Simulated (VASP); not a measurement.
## CsGdO3: single point with LDA

Crystal: CsGdO3.

```
Cs Gd O
1.0
     4.54545    0.00000    0.00000
     0.00000    4.54545    0.00000
     0.00000    0.00000    4.54545
Cs Gd O
1 1 3
Direct
  0.00000 0.00000 0.00000
  0.50000 0.50000 0.50000
  0.50000 0.50000 0.00000
  0.50000 0.00000 0.50000
  0.00000 0.50000 0.50000
```

| Quantity | Value |
| --- | --- |
| Program | VASP 6.6.1 |
| Task | single point |
| Functional | LDA |
| Potentials or basis | VASP PAW PBE potentials, release 64 (Cs_sv, Gd, O) |
| Cutoff | 520 eV |
| k mesh | 5 × 5 × 5 |
| Occupations | fermi-dirac, width 0.1 eV |
| Spin | collinear spin, ferromagnetic start |
| Starting moments | [0.0, 4.9, 0.0, 0.0, 0.0] μB |

| Item | Value |
| --- | --- |
| Pressure | -6.5 GPa |
| Band gap on the k mesh | zero (filled and empty bands overlap) |
| Net moment | 5.00 μB per cell |
| Site moments | Cs -0.01; Gd +6.60; O -0.48 μB |
| Valence electrons inside the program's atomic spheres | Cs 6.59; Gd 15.15; O 4.85 |

Levels at points of the mesh, in eV from the Fermi level:
Spin up:
| k point | band 23 | band 24 | band 25 | band 26 | band 27 | band 28 |
| --- | --- | --- | --- | --- | --- | --- |
| (0.00, 0.00, 0.00) | -0.15 | -0.15 | 0.61 | 0.61 | 0.61 | 5.00 |
Spin down:
```csv
k point,band 17,band 18,band 19,band 20,band 21,band 22,band 23,band 24
"(0.00, 0.00, 0.00)",-0.98,-0.86,-0.86,-0.86,2.75,2.92,2.92,2.92
```

It took 2.6 min on 1 thread of Intel(R) Xeon(R) Platinum 8488C (Sapphire Rapids), on a shared host, peak memory 0.22 GiB.

Caveat: the PAW data sets were made with another functional, which shifts forces and pressure a little; spin-orbit coupling is left out, which moves the levels of the heavy elements; a cell with one magnetic atom can't hold antiferromagnetic order, which such compounds often take; without U or exact exchange the f levels are misplaced, which can shift volumes. With open d or f shells a metallic result of LDA can be an artefact of self-interaction; +U or a hybrid may open a gap.
